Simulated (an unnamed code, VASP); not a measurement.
# CuAgOF in two plane-wave programs

One calculation is typed for both programs; each brings its own data sets and cutoff. How far apart do they land? The cell is invented: As first built, before any earlier steps moved the atoms: it takes the LiCuOF structure with some of its atoms replaced by other elements, volume scaled by an estimate. It may not be a known or stable phase. The cell comes out of the VASP series on this material, whose earlier steps may have relaxed, scaled or displaced it; both programs get it as it stands.

Method: plane waves, with VASP 6.6.1 beside it; zone-centre phonons at PBE, in the unnamed code.

## 1. Set-up

The structure is tetragonal, space group P4/mmm (No. 123). Conventional cell: a = 3.253 Å, b = 3.253 Å, c = 4.677 Å, α = 90.00°, β = 90.00°, γ = 90.00°. Nearest to Ag lie 4 F at 2.30 Å and 2 O at 2.34 Å. Nearest to Cu lie 4 O at 2.30 Å and 2 F at 2.34 Å. F has 4 Ag at 2.30 Å and 2 Cu at 2.34 Å nearest. Nearest to O lie 4 Cu at 2.30 Å and 2 Ag at 2.34 Å. As first built, before any earlier steps moved the atoms: sites of the LiCuOF structure (space group 123) filled with other elements, volume scaled by an estimate. Farther neighbours and most contacts between anions are not listed.

Structure file:

```cif
data_structure
_symmetry_space_group_name_H-M 'P 1'
_symmetry_Int_Tables_number 1
_cell_length_a 3.2526
_cell_length_b 3.2526
_cell_length_c 4.6771
_cell_angle_alpha 90.000
_cell_angle_beta 90.000
_cell_angle_gamma 90.000
_cell_volume 49.48
loop_
_atom_site_label
_atom_site_type_symbol
_atom_site_fract_x
_atom_site_fract_y
_atom_site_fract_z
_atom_site_occupancy
Ag1 Ag 0.50000 0.50000 0.50000 1
Cu2 Cu 0.00000 0.00000 0.00000 1
F3 F 0.00000 0.00000 0.50000 1
O4 O 0.50000 0.50000 0.00000 1
```

## 2. VASP: zone-centre phonons, PBE

Second derivatives magnify differences that forces hide, and they need a tight electronic threshold.

Lines of VASP's logs that name or quote its potential files are left out.

File INCAR:

```
SYSTEM = CuAgOF
PREC = Accurate
ENCUT = 520
EDIFF = 1E-08
NELM = 100
ISMEAR = 1
SIGMA = 0.2
LREAL = .FALSE.
ALGO = Normal
GGA = PE
NBANDS = 23
LORBIT = 11
LWAVE = .FALSE.
LCHARG = .FALSE.
KPAR = 2
IBRION = 8
ISIF = 2
```

File POSCAR:

```
CuAgOF
1.0
    3.2526161501      0.0000000000      0.0000000000
    0.0000000000      3.2526161501      0.0000000000
    0.0000000000      0.0000000000      4.6770524075
Ag Cu F O
1 1 1 1
Direct
    0.5000000000      0.5000000000      0.5000000000
    0.0000000000      0.0000000000      0.0000000000
    0.0000000000      0.0000000000      0.5000000000
    0.5000000000      0.5000000000      0.0000000000
```

File KPOINTS:

```
Automatic mesh
0
Gamma
12 12 8
0 0 0
```

Potentials, in the order of the species: Ag, Cu, F and O (PBE family, release 64).

Launch:

```
$ mpirun -np 2 vasp_std
```

Numbers of over 12 decimals in the logs are rounded to 6 here.

Output:

```text
[banner, memory and clock lines left out]
running    2 mpi-ranks, on    1 nodes
 distrk:  each k-point on    1 cores,    2 groups
 distr:  one band on    1 cores,    1 groups

 POSCAR found type information on POSCAR AgCuF O
 POSCAR found :  4 types and       4 ions
 LDA part: xc-table for (Slater+PW92), standard interpolation
 POSCAR, INCAR and KPOINTS ok, starting setup
 FFT: planning ... GRIDC
 FFT: planning ... GRID_SOFT
 FFT: planning ... GRID
 WAVECAR not read
 entering main loop
       N       E                     dE             d eps       ncg     rms          rms(c)
DAV:   1     0.314184171774E+03    0.31418E+03   -0.17843E+04  6608   0.195E+03
DAV:   2     0.104217592457E+02   -0.30376E+03   -0.28602E+03  6918   0.428E+02
DAV:   3    -0.180651673234E+02   -0.28487E+02   -0.27487E+02  7998   0.136E+02
DAV:   4    -0.188049790114E+02   -0.73981E+00   -0.73796E+00  7115   0.219E+01
DAV:   5    -0.188228402208E+02   -0.17861E-01   -0.17856E-01  8484   0.340E+00    0.160E+01
DAV:   6    -0.204912815935E+02   -0.16684E+01   -0.35594E+01  8256   0.112E+02    0.140E+01
DAV:   7    -0.152365081063E+02    0.52548E+01   -0.10778E+01  8503   0.991E+01    0.723E+00
DAV:   8    -0.150764957650E+02    0.16001E+00   -0.22107E+00  9912   0.393E+01    0.514E+00
DAV:   9    -0.158748161721E+02   -0.79832E+00   -0.42054E+00  9075   0.477E+01    0.677E+00
DAV:  10    -0.151606145801E+02    0.71420E+00   -0.29415E+00  7923   0.701E+01    0.379E+00
DAV:  11    -0.150739615456E+02    0.86653E-01   -0.11471E+00  8532   0.187E+01    0.193E+00
DAV:  12    -0.150460717834E+02    0.27890E-01   -0.35369E-02  9717   0.298E+00    0.134E+00
DAV:  13    -0.150286129716E+02    0.17459E-01   -0.19166E-02 10030   0.436E+00    0.448E-01
DAV:  14    -0.150279103198E+02    0.70265E-03   -0.31434E-03  9705   0.565E-01    0.327E-01
DAV:  15    -0.150270724577E+02    0.83786E-03   -0.15416E-03  9605   0.119E+00    0.695E-02
DAV:  16    -0.150270066618E+02    0.65796E-04   -0.19564E-04  9619   0.206E-01    0.394E-02
DAV:  17    -0.150269980783E+02    0.85835E-05   -0.10707E-04  9862   0.168E-01    0.360E-02
DAV:  18    -0.150269975247E+02    0.55360E-06   -0.29394E-05  9890   0.103E-01    0.202E-02
DAV:  19    -0.150269916329E+02    0.58918E-05   -0.76908E-06  9717   0.583E-02    0.119E-02
DAV:  20    -0.150269904801E+02    0.11528E-05   -0.21541E-06  9614   0.344E-02    0.231E-03
DAV:  21    -0.150269904358E+02    0.44294E-07   -0.39277E-07 10028   0.137E-02    0.120E-03
DAV:  22    -0.150269904360E+02   -0.22374E-09   -0.40961E-08  6520   0.494E-03
   1 F= -.15026990E+02 E0= -.15027566E+02  d E =0.172613E-02
 Linear response reoptimize wavefunctions to high precision
DAV:   1    -0.150269904250E+02    0.10982E-07   -0.11787E-08  8128   0.249E-03
DAV:   2    -0.150269904252E+02   -0.14188E-09   -0.11870E-09  3782   0.271E-04
DAV:   3    -0.150269904251E+02    0.45929E-10   -0.52601E-11  3563   0.651E-05
 Linear response DOF=           8
 Linear response progress:
  Degree of freedom:   1/  8
       N       E                     dE             d eps       ncg     rms          rms(c)
RMM:   1    -0.307975865064E+00   -0.30798E+00   -0.23787E-01 18882   0.306E+00
RMM:   2    -0.299808126574E+00    0.81677E-02   -0.83461E-03 17761   0.664E-01    0.613E-02
RMM:   3    -0.299627697445E+00    0.18043E-03   -0.58182E-04 18384   0.158E-01    0.345E-02
RMM:   4    -0.299331998510E+00    0.29570E-03   -0.50416E-05 18475   0.481E-02    0.735E-03
RMM:   5    -0.299306145848E+00    0.25853E-04   -0.33322E-06 17360   0.201E-02    0.974E-03
RMM:   6    -0.299305876025E+00    0.26982E-06   -0.10070E-06 16410   0.129E-02    0.228E-03
RMM:   7    -0.299310944520E+00   -0.50685E-05   -0.25383E-07 18368   0.428E-03    0.743E-04
RMM:   8    -0.299311285324E+00   -0.34080E-06   -0.16275E-08 18315   0.117E-03    0.248E-04
RMM:   9    -0.299311196507E+00    0.88817E-07   -0.42115E-09 19160   0.389E-04    0.150E-04
RMM:  10    -0.299310663275E+00    0.53323E-06   -0.19519E-09 19167   0.229E-04    0.334E-05
RMM:  11    -0.299310593993E+00    0.69282E-07    0.12832E-10 18115   0.704E-05    0.107E-05
RMM:  12    -0.299310509752E+00    0.84241E-07   -0.57323E-10 19573   0.321E-05    0.466E-06
RMM:  13    -0.299310445522E+00    0.64230E-07   -0.41948E-10 19175   0.177E-05    0.888E-07
RMM:  14    -0.299310440883E+00    0.46386E-08   -0.39782E-10 16071   0.111E-05    0.616E-07
 first order change of Fermi-energy  -0.23779E-03
 force on displaced ion       1 direction 1 :  -8.318   0.000   0.000
 Linear response progress:
  Degree of freedom:   2/  8
       N       E                     dE             d eps       ncg     rms          rms(c)
RMM:   1    -0.317230210801E+00   -0.31723E+00   -0.24987E-01 11145   0.308E+00
RMM:   2    -0.307057042316E+00    0.10173E-01   -0.91010E-03 10023   0.736E-01    0.760E-02
RMM:   3    -0.306911580649E+00    0.14546E-03   -0.78978E-04 10615   0.185E-01    0.395E-02
[...]
RMM:  12    -0.306590910123E+00    0.16457E-06   -0.90321E-10 11122   0.600E-05    0.108E-05
RMM:  13    -0.306590909125E+00    0.99776E-09   -0.39506E-10 11066   0.224E-05    0.749E-06
 first order change of Fermi-energy  -0.82992E-03
 force on displaced ion       1 direction 3 :   0.000   0.000  -4.100
 Linear response progress:
  Degree of freedom:   3/  8
[...]
Linear response progress:
  Degree of freedom:   5/  8
       N       E                     dE             d eps       ncg     rms          rms(c)
RMM:   1    -0.533368321152E+00   -0.53337E+00    0.88848E-01 22744   0.389E+00
RMM:   2    -0.530379788885E+00    0.29885E-02   -0.61933E-03 16702   0.613E-01    0.670E-02
RMM:   3    -0.531469095983E+00   -0.10893E-02   -0.60767E-04 18036   0.143E-01    0.367E-02
RMM:   4    -0.532622916175E+00   -0.11538E-02   -0.11597E-04 17106   0.626E-02    0.909E-03
RMM:   5    -0.532754254190E+00   -0.13134E-03   -0.12004E-05 17098   0.302E-02    0.129E-02
RMM:   6    -0.532766156204E+00   -0.11902E-04   -0.22545E-06 16495   0.171E-02    0.257E-03
RMM:   7    -0.532723665780E+00    0.42490E-04   -0.85679E-07 17792   0.602E-03    0.720E-04
RMM:   8    -0.532726345389E+00   -0.26796E-05   -0.59587E-08 18918   0.153E-03    0.361E-04
RMM:   9    -0.532730339089E+00   -0.39937E-05   -0.78213E-09 18117   0.526E-04    0.205E-04
RMM:  10    -0.532729827095E+00    0.51199E-06   -0.35960E-09 19020   0.279E-04    0.223E-05
RMM:  11    -0.532729647183E+00    0.17991E-06   -0.64381E-10 19053   0.800E-05    0.120E-05
RMM:  12    -0.532729630962E+00    0.16221E-07   -0.22071E-10 19184   0.347E-05    0.312E-06
RMM:  13    -0.532729625793E+00    0.51692E-08   -0.43537E-10 19390   0.165E-05    0.100E-06
 first order change of Fermi-energy  -0.53290E-03
 force on displaced ion       3 direction 1 :  -6.898   0.000   0.000
 Linear response progress:
  Degree of freedom:   6/  8
       N       E                     dE             d eps       ncg     rms          rms(c)
RMM:   1    -0.547411205835E+00   -0.54741E+00    0.91772E-01 13000   0.402E+00
RMM:   2    -0.544486392179E+00    0.29248E-02   -0.54411E-03  8849   0.758E-01    0.605E-02
RMM:   3    -0.545650022862E+00   -0.11636E-02   -0.12817E-03 10334   0.220E-01    0.335E-02
RMM:   4    -0.546752127444E+00   -0.11021E-02   -0.12509E-04  9604   0.721E-02    0.127E-02
RMM:   5    -0.546882664910E+00   -0.13054E-03   -0.19037E-05  9636   0.454E-02    0.213E-02
RMM:   6    -0.546965396058E+00   -0.82731E-04   -0.47668E-06  9341   0.274E-02    0.306E-03
RMM:   7    -0.546948763776E+00    0.16632E-04   -0.19030E-06 10283   0.880E-03    0.143E-03
RMM:   8    -0.546955061646E+00   -0.62979E-05   -0.11471E-07 10425   0.238E-03    0.592E-04
RMM:   9    -0.546953008754E+00    0.20529E-05   -0.22347E-08 10813   0.980E-04    0.314E-04
RMM:  10    -0.546952869654E+00    0.13910E-06   -0.24013E-09 11129   0.434E-04    0.847E-05
RMM:  11    -0.546952784567E+00    0.85086E-07   -0.43452E-10 10417   0.141E-04    0.460E-05
RMM:  12    -0.546953089992E+00   -0.30542E-06   -0.51021E-10 10914   0.894E-05    0.220E-05
RMM:  13    -0.546953167166E+00   -0.77174E-07   -0.30937E-10 10648   0.364E-05    0.672E-06
RMM:  14    -0.546953190670E+00   -0.23504E-07   -0.31083E-10 11030   0.156E-05    0.272E-06
RMM:  15    -0.546953191922E+00   -0.12523E-08   -0.32671E-10 10663   0.121E-05    0.116E-06
 first order change of Fermi-energy  -0.18883E-02
 force on displaced ion       3 direction 3 :   0.000   0.000  -0.756
 Linear response progress:
  Degree of freedom:   7/  8
       N       E                     dE             d eps       ncg     rms          rms(c)
RMM:   1    -0.362140497872E+00   -0.36214E+00    0.42890E-01 23599   0.332E+00
RMM:   2    -0.358908206967E+00    0.32323E-02   -0.41231E-03 14852   0.769E-01    0.708E-02
RMM:   3    -0.359727290392E+00   -0.81908E-03   -0.14477E-03 18179   0.230E-01    0.428E-02
RMM:   4    -0.360585400852E+00   -0.85811E-03   -0.18054E-04 17350   0.856E-02    0.105E-02
RMM:   5    -0.360616806225E+00   -0.31405E-04   -0.21620E-05 18947   0.266E-02    0.414E-03
RMM:   6    -0.360568051011E+00    0.48755E-04   -0.19475E-06 16915   0.114E-02    0.535E-03
RMM:   7    -0.360533360033E+00    0.34691E-04   -0.72838E-07 16414   0.802E-03    0.104E-03
RMM:   8    -0.360540802479E+00   -0.74424E-05    0.82490E-08 18997   0.270E-03    0.599E-04
RMM:   9    -0.360557488248E+00   -0.16686E-04   -0.22684E-08 17195   0.141E-03    0.219E-04
RMM:  10    -0.360552268626E+00    0.52196E-05   -0.10778E-08 17687   0.528E-04    0.583E-05
RMM:  11    -0.360552663196E+00   -0.39457E-06   -0.25025E-09 18663   0.204E-04    0.178E-05
RMM:  12    -0.360552652380E+00    0.10816E-07    0.20052E-09 19265   0.640E-05    0.503E-06
RMM:  13    -0.360552612209E+00    0.40171E-07   -0.18747E-09 19270   0.246E-05    0.269E-06
RMM:  14    -0.360552586095E+00    0.26113E-07   -0.46551E-11 19032   0.154E-05    0.114E-06
RMM:  15    -0.360552580772E+00    0.53235E-08   -0.40388E-10 16026   0.116E-05    0.248E-07
 first order change of Fermi-energy  -0.26584E-03
 force on displaced ion       4 direction 1 :  -0.807   0.000   0.000
 Linear response progress:
  Degree of freedom:   8/  8
       N       E                     dE             d eps       ncg     rms          rms(c)
RMM:   1    -0.371768788603E+00   -0.37177E+00    0.42990E-01 12974   0.309E+00
RMM:   2    -0.369760479608E+00    0.20083E-02   -0.45199E-03  8824   0.624E-01    0.705E-02
RMM:   3    -0.370467007753E+00   -0.70653E-03   -0.11561E-03 10651   0.202E-01    0.373E-02
RMM:   4    -0.371123713142E+00   -0.65671E-03   -0.14919E-04  9997   0.783E-02    0.205E-02
RMM:   5    -0.371165549837E+00   -0.41837E-04   -0.24321E-05  9855   0.471E-02    0.177E-02
RMM:   6    -0.371250122490E+00   -0.84573E-04   -0.54359E-06  9713   0.249E-02    0.236E-03
RMM:   7    -0.371222948359E+00    0.27174E-04   -0.22409E-06 10653   0.972E-03    0.148E-03
RMM:   8    -0.371224424139E+00   -0.14758E-05   -0.10873E-07 10409   0.252E-03    0.486E-04
RMM:   9    -0.371220062409E+00    0.43617E-05   -0.12619E-08 10888   0.932E-04    0.215E-04
RMM:  10    -0.371220324867E+00   -0.26246E-06   -0.36926E-09 10967   0.342E-04    0.581E-05
RMM:  11    -0.371220624035E+00   -0.29917E-06   -0.20575E-10 11098   0.112E-04    0.515E-05
RMM:  12    -0.371220732765E+00   -0.10873E-06   -0.12623E-09 10689   0.552E-05    0.197E-05
RMM:  13    -0.371220699454E+00    0.33311E-07   -0.99262E-10 10427   0.355E-05    0.213E-06
RMM:  14    -0.371220685870E+00    0.13584E-07   -0.72552E-10 10816   0.179E-05    0.115E-06
RMM:  15    -0.371220697388E+00   -0.11518E-07   -0.62638E-10  9684   0.128E-05    0.403E-07
RMM:  16    -0.371220696250E+00    0.11378E-08   -0.64674E-10  5969   0.109E-05    0.145E-07
 first order change of Fermi-energy  -0.24058E-02
 force on displaced ion       4 direction 3 :  -0.000   0.000  -6.572
 Linear response finished
```

Hardware: 2 MPI ranks of Intel Xeon Platinum 8259CL at 2.50GHz (Skylake/Cascade Lake), shared host.

(Part 1 of 2 ends here.)

[Lines on the potential files, build, host, timing and source positions are cut from VASP's logs without a mark.]

[Logs are printed without paths, hosts, clocks, repeated set-up lines and the standing remarks that a program may print on its own settings, such as how far it seeks lower states.]

[Hosts, paths, dates, database ids (printed as entryN), source tags and the programs' standing remarks are cut or masked in the printed files.]
